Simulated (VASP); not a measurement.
# ZnSnN2 (Pna2_1) in VASP: further runs

ZnSnN2 is run at these levels: PBE-based global hybrid with 5 % exact exchange, PBE-based global hybrid with 30 % exact exchange; tasks: single point.

Everything below comes from runs of VASP 6.6.1. Logs are shortened: lines on timing, memory, paths and dates and some standing lists are left out, and cuts for length are marked.

**1. The cell of the first run**

Symmetry: Pna2_1, No. 33, orthorhombic system. The conventional cell has a = 5.854 Å, b = 6.737 Å, c = 5.481 Å, α = 90.00°, β = 90.00°, γ = 90.00°. Zn (site symmetry 1) has 4 N at 2.05 to 2.07 Å within 2.7 Å. Sn (site symmetry 1) has 4 N at 2.06 to 2.08 Å within 2.7 Å. Within 2.7 Å of N (site symmetry 1) lie 2 Zn at 2.05 to 2.07 Å and 2 Sn at 2.07 to 2.08 Å. Within 2.7 Å of N (site symmetry 1) lie 2 Zn at 2.05 Å and 2 Sn at 2.06 to 2.07 Å.

**2. Single point, PBE-based global hybrid with 5 % exact exchange**

Contents of POSCAR:

```
ZnSnN2
1.0
    5.8542731000      0.0000000000      0.0000000000
    0.0000000000      6.7374542000      0.0000000000
    0.0000000000      0.0000000000      5.4805833100
Zn Sn N
4 4 8
Direct
    0.5830626200      0.8749452500      0.9988123700
    0.4169373800      0.1250547500      0.4988123700
    0.9169373800      0.3749452500      0.4988123700
    0.0830626200      0.6250547500      0.9988123700
    0.5884004200      0.3750626400      0.9992746000
    0.4115995800      0.6249373600      0.4992746000
    0.9115995800      0.8750626400      0.4992746000
    0.0884004200      0.1249373600      0.9992746000
    0.5823959500      0.3743669400      0.3783547300
    0.4176040500      0.6256330600      0.8783547300
    0.9176040500      0.8743669400      0.8783547300
    0.0823959500      0.1256330600      0.3783547300
    0.5797158200      0.8757858300      0.3735593100
    0.4202841800      0.1242141700      0.8735593100
    0.9202841800      0.3757858300      0.8735593100
    0.0797158200      0.6242141700      0.3735593100
```

Contents of INCAR.step1:

```
ALGO = Normal ; EDIFF = 1E-5
ENCUT = 520 ; GGA = PE
ISIF = 2 ; ISMEAR = 0
LASPH = T ; LCHARG = F
LREAL = Auto ; LUSENCCL = F
LWAVE = T ; NBANDS = 86
NELM = 100 ; PREC = Accurate
SIGMA = 0.01
```

Contents of INCAR.step2:

```
AEXX = 0.05 ; ALGO = Normal
EDIFF = 1E-6 ; ENCUT = 520
GGA = PE ; ISIF = 2
ISMEAR = 0 ; ISTART = 1
LASPH = T ; LCHARG = F
LHFCALC = T ; LREAL = Auto
LUSENCCL = F ; LWAVE = F
NBANDS = 86 ; NELM = 100
PREC = Accurate ; PRECFOCK = Fast
SIGMA = 0.01
```

Contents of KPOINTS:

```
k-points
0
Gamma
  2 2 2
```

Potentials or basis: VASP PAW PBE potentials, release 64 (Zn, Sn_d, N).

Launch:

```console
> cat potpaw_PBE.64/Zn/POTCAR potpaw_PBE.64/Sn_d/POTCAR potpaw_PBE.64/N/POTCAR > POTCAR
> cp INCAR.step1 INCAR
> mpirun -np 1 vasp_std > vasp.out
> cp INCAR.step2 INCAR
> mpirun -np 1 vasp_std > vasp.out
```

OUTCAR:

```text
AEXX = 0.05
   EDIFF = 1E-6
   ENCUT = 520
   GGA = PE
   ISIF = 2
   ISMEAR = 0
   ISTART = 1
   LASPH = T
   LHFCALC = T
   LREAL = Auto
   NELM = 100
   PREC = Accurate
   PRECFOCK = Fast

 ion  position               nearest neighbor table
   1  0.583  0.875  0.999-  10 2.05  14 2.05  13 2.05  11 2.07   7 3.35   7 3.35   8 3.35   6 3.37
                             5 3.37   5 3.37   6 3.37
   2  0.417  0.125  0.499-   9 2.05  13 2.05  14 2.05  12 2.07   8 3.35   8 3.35   7 3.35   5 3.37
                             6 3.37   6 3.37   5 3.37
   3  0.917  0.375  0.499-  12 2.05  16 2.05  15 2.05   9 2.07   5 3.35   5 3.35   6 3.35   8 3.37
                             7 3.37   7 3.37   8 3.37
   4  0.083  0.625  0.999-  11 2.05  15 2.05  16 2.05  10 2.07   6 3.35   6 3.35   5 3.35   7 3.37
                             8 3.37   8 3.37   7 3.37
   5  0.588  0.375  0.999-  15 2.06  10 2.07  14 2.07   9 2.08   3 3.35   3 3.35   4 3.35   2 3.37
                             1 3.37   1 3.37   2 3.37   8 3.38   8 3.38   6 3.38   6 3.38
   6  0.412  0.625  0.499-  16 2.06   9 2.07  13 2.07  10 2.08   4 3.35   4 3.35   3 3.35   1 3.37
                             2 3.37   2 3.37   1 3.37   7 3.38   7 3.38   5 3.38   5 3.38
   7  0.912  0.875  0.499-  13 2.06  12 2.07  16 2.07  11 2.08   1 3.35   1 3.35   2 3.35   4 3.37
                             3 3.37   3 3.37   4 3.37   6 3.38   6 3.38   8 3.38   8 3.38
   8  0.088  0.125  0.999-  14 2.06  11 2.07  15 2.07  12 2.08   2 3.35   2 3.35   1 3.35   3 3.37
                             4 3.37   4 3.37   3 3.37   5 3.38   5 3.38   7 3.38   7 3.38
   9  0.582  0.374  0.378-   2 2.05   3 2.07   6 2.07   5 2.08
  10  0.418  0.626  0.878-   1 2.05   4 2.07   5 2.07   6 2.08
  11  0.918  0.874  0.878-   4 2.05   1 2.07   8 2.07   7 2.08
  12  0.082  0.126  0.378-   3 2.05   2 2.07   7 2.07   8 2.08
  13  0.580  0.876  0.374-   2 2.05   1 2.05   7 2.06   6 2.07
  14  0.420  0.124  0.874-   1 2.05   2 2.05   8 2.06   5 2.07
  15  0.920  0.376  0.874-   4 2.05   3 2.05   5 2.06   8 2.07
  16  0.080  0.624  0.374-   3 2.05   4 2.05   6 2.06   7 2.07

  LATTYP: Found a simple orthorhombic cell.
 ALAT       =     5.4805833100
 B/A-ratio  =     1.0681843097
 C/A-ratio  =     1.2293315910

  Lattice vectors:

 A1 = (   0.0000000000,   0.0000000000,   5.4805833100)
 A2 = (   5.8542731000,   0.0000000000,   0.0000000000)
 A3 = (   0.0000000000,   6.7374542000,   0.0000000000)

Analysis of symmetry for initial positions (statically):
=====================================================================
 Subroutine PRICEL returns:
 Original cell was already a primitive cell.

 Routine SETGRP: Setting up the symmetry group for a
 simple orthorhombic supercell.

 Subroutine GETGRP returns: Found  4 space group operations
 (whereof  1 operations were pure point group operations)
[... 149 lines left out ...]
     AMIX_MAG =   1.60;   BMIX_MAG =  1.00
  volume/ion in A,a.u.               =      13.51        91.17
  Fermi-wavevector in a.u.,A,eV,Ry     =   1.429762  2.701859 27.813299  2.044220
  Thomas-Fermi vector in A             =   2.549681
   LORBIT       =      0    0 simple, 1 ext, 2 COOP (PROOUT), +10 PAW based schemes
   GGA     = PE    functional components
   LHFCALC =     T    Hartree Fock is set to
   PRECFOCK=fast      Normal, Fast or Accurate (Low or Medium for compatibility)
   ENCUT4O =  -1.0   cutoff for four orbital integrals eV
   NKREDX  =     1    reduce k-point grid by
   NKREDY  =     1    reduce k-point grid by
   NKREDZ  =     1    reduce k-point grid by
   AEXX    =    0.0500 exact exchange contribution
   HFSCREEN=    0.0000 screening length (either q_TF or 0.3 A-1)
   HFSCREENC=   0.0000 screening length for correlation (either q_TF or 0.3 A-1)
   ENCUTFOCK=  -1.0 apply spherical cutoff to Coloumb kernel
   IVDW    =     0    specifies the selected vdW correction
   LEPSILON=     F    determine dielectric tensor
   LRPA    =     F    only Hartree local field effects (RPA)
 non-spin polarized calculation
 Gauss-broadening in eV      SIGMA  =   0.01
  energy-cutoff  :      520.00
  volume of cell :      216.17
 maximum number of plane-waves:      5860
 NGX is ok and might be reduce to    48
  NGX = 24; NGY = 28; NGZ = 24

 number of electron     143.9999911 magnetization

 Free energy of the ion-electron system (eV)
  ---------------------------------------------------
  ext. energy  EPLUGINS =         0.00000000
  ---------------------------------------------------
  free energy    TOTEN  =       -90.73848594 eV

  energy without entropy =      -90.73848594  energy(sigma->0) =      -90.73848594

 E-fermi :   5.2072     XC(G=0): -10.5780

 val. band max:        5.1518478847   @ k =   0.0000   0.0000   0.0000
 cond. band min:       5.7143454714   @ k =   0.0000   0.0000   0.0000
 fundamental gap:      0.5624975867
 Fermi energy:         5.2072158118

 k-point     1 :       0.0000    0.0000    0.0000
  band No.  band energies     occupation
      1     -16.2238      2.00000
      2     -16.2234      2.00000
      3     -16.2146      2.00000
      4     -16.2050      2.00000
      5     -16.1943      2.00000
      6     -16.1216      2.00000
[... 685 lines left out ...]
     83      11.8247      0.00000
     84      11.8247      0.00000
 [bands above 84 left out]

------------------------ aborting loop because EDIFF is reached ----------------------------------------

  FORCE on cell =-STRESS in cart. coord.  units (eV):
  Direction    XX          YY          ZZ          XY          YZ          ZX
  --------------------------------------------------------------------------------------
  -------------------------------------------------------------------------------------
  Total        4.1280464      4.7456457      4.0451165      0.0000000      0.0000000      0.0000000
  in kB       30.5956419     35.1730726     29.9809943      0.0000000      0.0000000      0.0000000
  external PRESSURE =      31.9165696 kB  Pullay stress =       0.0000000 kB

 VOLUME and BASIS-vectors are now :
 -----------------------------------------------------------------------------
  energy-cutoff  :      520.00
  volume of cell :      216.17
      direct lattice vectors                 reciprocal lattice vectors
     5.854273100  0.000000000  0.000000000     0.170815400  0.000000000  0.000000000
     0.000000000  6.737454200  0.000000000     0.000000000  0.148424015  0.000000000
     0.000000000  0.000000000  5.480583310     0.000000000  0.000000000  0.182462330

 POSITION                                       TOTAL-FORCE (eV/Angst)
 -----------------------------------------------------------------------------------
      3.41341      5.89490      5.47407         0.014927     -0.003007      0.001524
      2.44087      0.84255      2.73378        -0.014927      0.003007      0.001524
      5.36800      2.52618      2.73378        -0.014927     -0.003007      0.001524
      0.48627      4.21128      5.47407         0.014927      0.003007      0.001524
      3.44466      2.52697      5.47661         0.001196      0.002428     -0.003209
      2.40962      4.21049      2.73632        -0.001196     -0.002428     -0.003209
[... 8 lines left out ...]
      5.38759      2.53184      4.78761        -0.018511     -0.019227      0.010561
      0.46668      4.20561      2.04732         0.018511      0.019227      0.010561
 -----------------------------------------------------------------------------------
    total drift:                                0.000003      0.000002     -0.025013

  FREE ENERGIE OF THE ION-ELECTRON SYSTEM (eV)
  ---------------------------------------------------
  free  energy   TOTEN  =       -90.7384859430 eV

  energy  without entropy=      -90.7384859430  energy(sigma->0) =      -90.73848594
```

Wall time 22 min (1 × NVIDIA H100 80GB with 1 thread of AMD EPYC 7R13 (Zen 3), shared host); peak memory 1.4 GiB.

What came out:

* Free energy: -90.7385 eV
* Pressure: 3.2 GPa
* Largest force: 0.029 eV/Å
* Band gap on the k mesh: 0.56 eV

Forces on the atoms (eV/Å):
```
Zn   0.015 -0.003  0.002
Zn  -0.015  0.003  0.002
Zn  -0.015 -0.003  0.002
Zn   0.015  0.003  0.002
Sn   0.001  0.002 -0.003
Sn  -0.001 -0.002 -0.003
Sn  -0.001  0.002 -0.003
Sn   0.001 -0.002 -0.003
N   -0.001  0.015 -0.009
N    0.001 -0.015 -0.009
N    0.001  0.015 -0.009
N   -0.001 -0.015 -0.009
N    0.019 -0.019  0.011
N   -0.019  0.019  0.011
N   -0.019 -0.019  0.011
N    0.019  0.019  0.011
```

Stress tensor (GPa, compression positive):
```
3.06 0.00 0.00
0.00 3.52 0.00
0.00 0.00 3.00
```

Caveat: the k points lie up to 0.57 Å⁻¹ apart; the PAW data sets were made with another functional, which shifts forces and pressure a little; spin-orbit coupling is left out, which moves the levels of the heavy elements.

**3. Single point, PBE-based global hybrid with 30 % exact exchange**

POSCAR is that of step 2.

Contents of INCAR.step1:

```
SYSTEM = ZnSnN2
PREC = Accurate
ENCUT = 520
EDIFF = 1E-5
ISMEAR = 0
SIGMA = 0.01
LREAL = Auto
LASPH = .True.
NELM = 80
ALGO = Normal
ISIF = 2
LWAVE = .True.
LCHARG = .False.
GGA = PE
NBANDS = 86
LUSENCCL = .False.
```

Contents of INCAR.step2:

```
SYSTEM = ZnSnN2
PREC = Accurate
ENCUT = 520
EDIFF = 1E-6
ISMEAR = 0
SIGMA = 0.01
LREAL = Auto
LASPH = .True.
NELM = 80
ALGO = Normal
ISIF = 2
LWAVE = .False.
LCHARG = .False.
GGA = PE
LHFCALC = .True.
AEXX = 0.3
PRECFOCK = Fast
ISTART = 1
NBANDS = 86
LUSENCCL = .False.
```

Contents of KPOINTS:

```
regular mesh
0
Gamma
  2 2 2
  0 0 0
```

Potentials or basis: VASP PAW PBE potentials, release 64 (Zn, Sn_d, N).

Launch:

```console
> cat potpaw_PBE.64/Zn/POTCAR potpaw_PBE.64/Sn_d/POTCAR potpaw_PBE.64/N/POTCAR > POTCAR
> cp INCAR.step1 INCAR
> mpirun -np 1 vasp_std > vasp.out
> cp INCAR.step2 INCAR
> mpirun -np 1 vasp_std > vasp.out
```

OUTCAR:

```text
SYSTEM = ZnSnN2
   PREC = Accurate
   ENCUT = 520
   EDIFF = 1E-6
   ISMEAR = 0
   LREAL = Auto
   LASPH = .True.
   NELM = 80
   ISIF = 2
   GGA = PE
   LHFCALC = .True.
   AEXX = 0.3
   PRECFOCK = Fast
   ISTART = 1

 ion  position               nearest neighbor table
   1  0.583  0.875  0.999-  10 2.05  14 2.05  13 2.05  11 2.07   7 3.35   7 3.35   8 3.35   6 3.37
                             5 3.37   5 3.37   6 3.37
   2  0.417  0.125  0.499-   9 2.05  13 2.05  14 2.05  12 2.07   8 3.35   8 3.35   7 3.35   5 3.37
                             6 3.37   6 3.37   5 3.37
   3  0.917  0.375  0.499-  12 2.05  16 2.05  15 2.05   9 2.07   5 3.35   5 3.35   6 3.35   8 3.37
                             7 3.37   7 3.37   8 3.37
   4  0.083  0.625  0.999-  11 2.05  15 2.05  16 2.05  10 2.07   6 3.35   6 3.35   5 3.35   7 3.37
                             8 3.37   8 3.37   7 3.37
   5  0.588  0.375  0.999-  15 2.06  10 2.07  14 2.07   9 2.08   3 3.35   3 3.35   4 3.35   2 3.37
                             1 3.37   1 3.37   2 3.37   8 3.38   8 3.38   6 3.38   6 3.38
   6  0.412  0.625  0.499-  16 2.06   9 2.07  13 2.07  10 2.08   4 3.35   4 3.35   3 3.35   1 3.37
                             2 3.37   2 3.37   1 3.37   7 3.38   7 3.38   5 3.38   5 3.38
[... 230 lines left out ...]
      2     -19.1446      2.00000
      3     -19.1351      2.00000
      4     -19.1259      2.00000
      5     -19.1141      2.00000
      6     -19.0327      2.00000
[... 685 lines left out ...]
     83      12.8445      0.00000
     84      12.8446      0.00000
 [bands above 84 left out]

------------------------ aborting loop because EDIFF is reached ----------------------------------------

  FORCE on cell =-STRESS in cart. coord.  units (eV):
  Direction    XX          YY          ZZ          XY          YZ          ZX
  --------------------------------------------------------------------------------------
  -------------------------------------------------------------------------------------
  Total       -3.2099639     -2.5350695     -3.6163022      0.0000000      0.0000000      0.0000000
  in kB      -23.7911343    -18.7890518    -26.8027720      0.0000000      0.0000000      0.0000000
  external PRESSURE =     -23.1276527 kB  Pullay stress =       0.0000000 kB

 VOLUME and BASIS-vectors are now :
 -----------------------------------------------------------------------------
  energy-cutoff  :      520.00
  volume of cell :      216.17
      direct lattice vectors                 reciprocal lattice vectors
     5.854273100  0.000000000  0.000000000     0.170815400  0.000000000  0.000000000
     0.000000000  6.737454200  0.000000000     0.000000000  0.148424015  0.000000000
     0.000000000  0.000000000  5.480583310     0.000000000  0.000000000  0.182462330

 POSITION                                       TOTAL-FORCE (eV/Angst)
 -----------------------------------------------------------------------------------
      3.41341      5.89490      5.47407         0.004480     -0.002862     -0.008256
      2.44087      0.84255      2.73378        -0.004480      0.002862     -0.008256
      5.36800      2.52618      2.73378        -0.004480     -0.002862     -0.008256
      0.48627      4.21128      5.47407         0.004480      0.002862     -0.008256
      3.44466      2.52697      5.47661        -0.007541      0.001806     -0.032439
      2.40962      4.21049      2.73632         0.007541     -0.001806     -0.032439
[... 8 lines left out ...]
      5.38759      2.53184      4.78761        -0.193579     -0.319266      0.272286
      0.46668      4.20561      2.04732         0.193579      0.319266      0.272286
 -----------------------------------------------------------------------------------
    total drift:                                0.000173     -0.000007     -0.026527

  FREE ENERGIE OF THE ION-ELECTRON SYSTEM (eV)
  ---------------------------------------------------
  free  energy   TOTEN  =      -117.9659478794 eV

  energy  without entropy=     -117.9659478794  energy(sigma->0) =     -117.96594788
```

It took 30 min on 1 × NVIDIA H100 80GB with 1 thread of AMD EPYC 7R13 (Zen 3), shared host; peak memory 1.4 GiB.

Results:

```
Free energy            : -117.9659 eV
Pressure               : -2.3 GPa
Largest force          : 0.462 eV/Å
Band gap on the k mesh : 2.49 eV
```

Forces on the atoms (eV/Å):
```
Zn   0.004 -0.003 -0.008
Zn  -0.004  0.003 -0.008
Zn  -0.004 -0.003 -0.008
Zn   0.004  0.003 -0.008
Sn  -0.008  0.002 -0.032
Sn   0.008 -0.002 -0.032
Sn   0.008  0.002 -0.032
Sn  -0.008 -0.002 -0.032
N   -0.168  0.313 -0.232
N    0.168 -0.313 -0.232
N    0.168  0.313 -0.232
N   -0.168 -0.313 -0.232
N    0.194 -0.319  0.272
N   -0.194  0.319  0.272
N   -0.194 -0.319  0.272
N    0.194  0.319  0.272
```

Stress tensor (GPa, compression positive):
```
-2.38  0.00  0.00
 0.00 -1.88  0.00
 0.00  0.00 -2.68
```

Levels at points of the mesh, in eV from the valence-band top:
| k point | band 68 | band 69 | band 70 | band 71 | band 72 | band 73 | band 74 | band 75 | band 76 | band 77 |
| --- | --- | --- | --- | --- | --- | --- | --- | --- | --- | --- |
| (0.00, 0.00, 0.00) | -1.00 | -0.96 | -0.08 | -0.06 | 0.00 | 2.49 | 5.35 | 6.33 | 6.71 | 7.37 |
| (0.50, 0.00, 0.00) | -1.10 | -0.71 | -0.71 | -0.47 | -0.47 | 4.97 | 4.97 | 6.41 | 6.41 | 6.73 |
| (0.00, 0.50, 0.00) | -1.68 | -0.66 | -0.66 | -0.49 | -0.49 | 4.69 | 4.69 | 6.97 | 6.97 | 7.35 |
| (0.50, 0.50, 0.00) | -1.31 | -1.00 | -1.00 | -0.98 | -0.98 | 5.67 | 5.67 | 6.29 | 6.29 | 7.80 |
| (0.00, 0.00, 0.50) | -1.39 | -0.57 | -0.57 | -0.53 | -0.53 | 5.03 | 5.03 | 5.81 | 5.81 | 7.25 |
| (0.50, 0.00, 0.50) | -1.67 | -1.16 | -1.16 | -1.16 | -1.16 | 5.60 | 5.60 | 5.60 | 5.60 | 6.55 |
| (0.00, 0.50, 0.50) | -1.48 | -1.21 | -1.21 | -1.10 | -1.10 | 5.88 | 5.88 | 6.68 | 6.68 | 7.17 |
| (0.50, 0.50, 0.50) | -1.75 | -1.53 | -1.53 | -1.36 | -1.36 | 6.22 | 6.22 | 6.22 | 6.22 | 6.95 |

Caveat: the k points lie up to 0.57 Å⁻¹ apart; the PAW data sets were made with another functional, which shifts forces and pressure a little; spin-orbit coupling is left out, which moves the levels of the heavy elements.
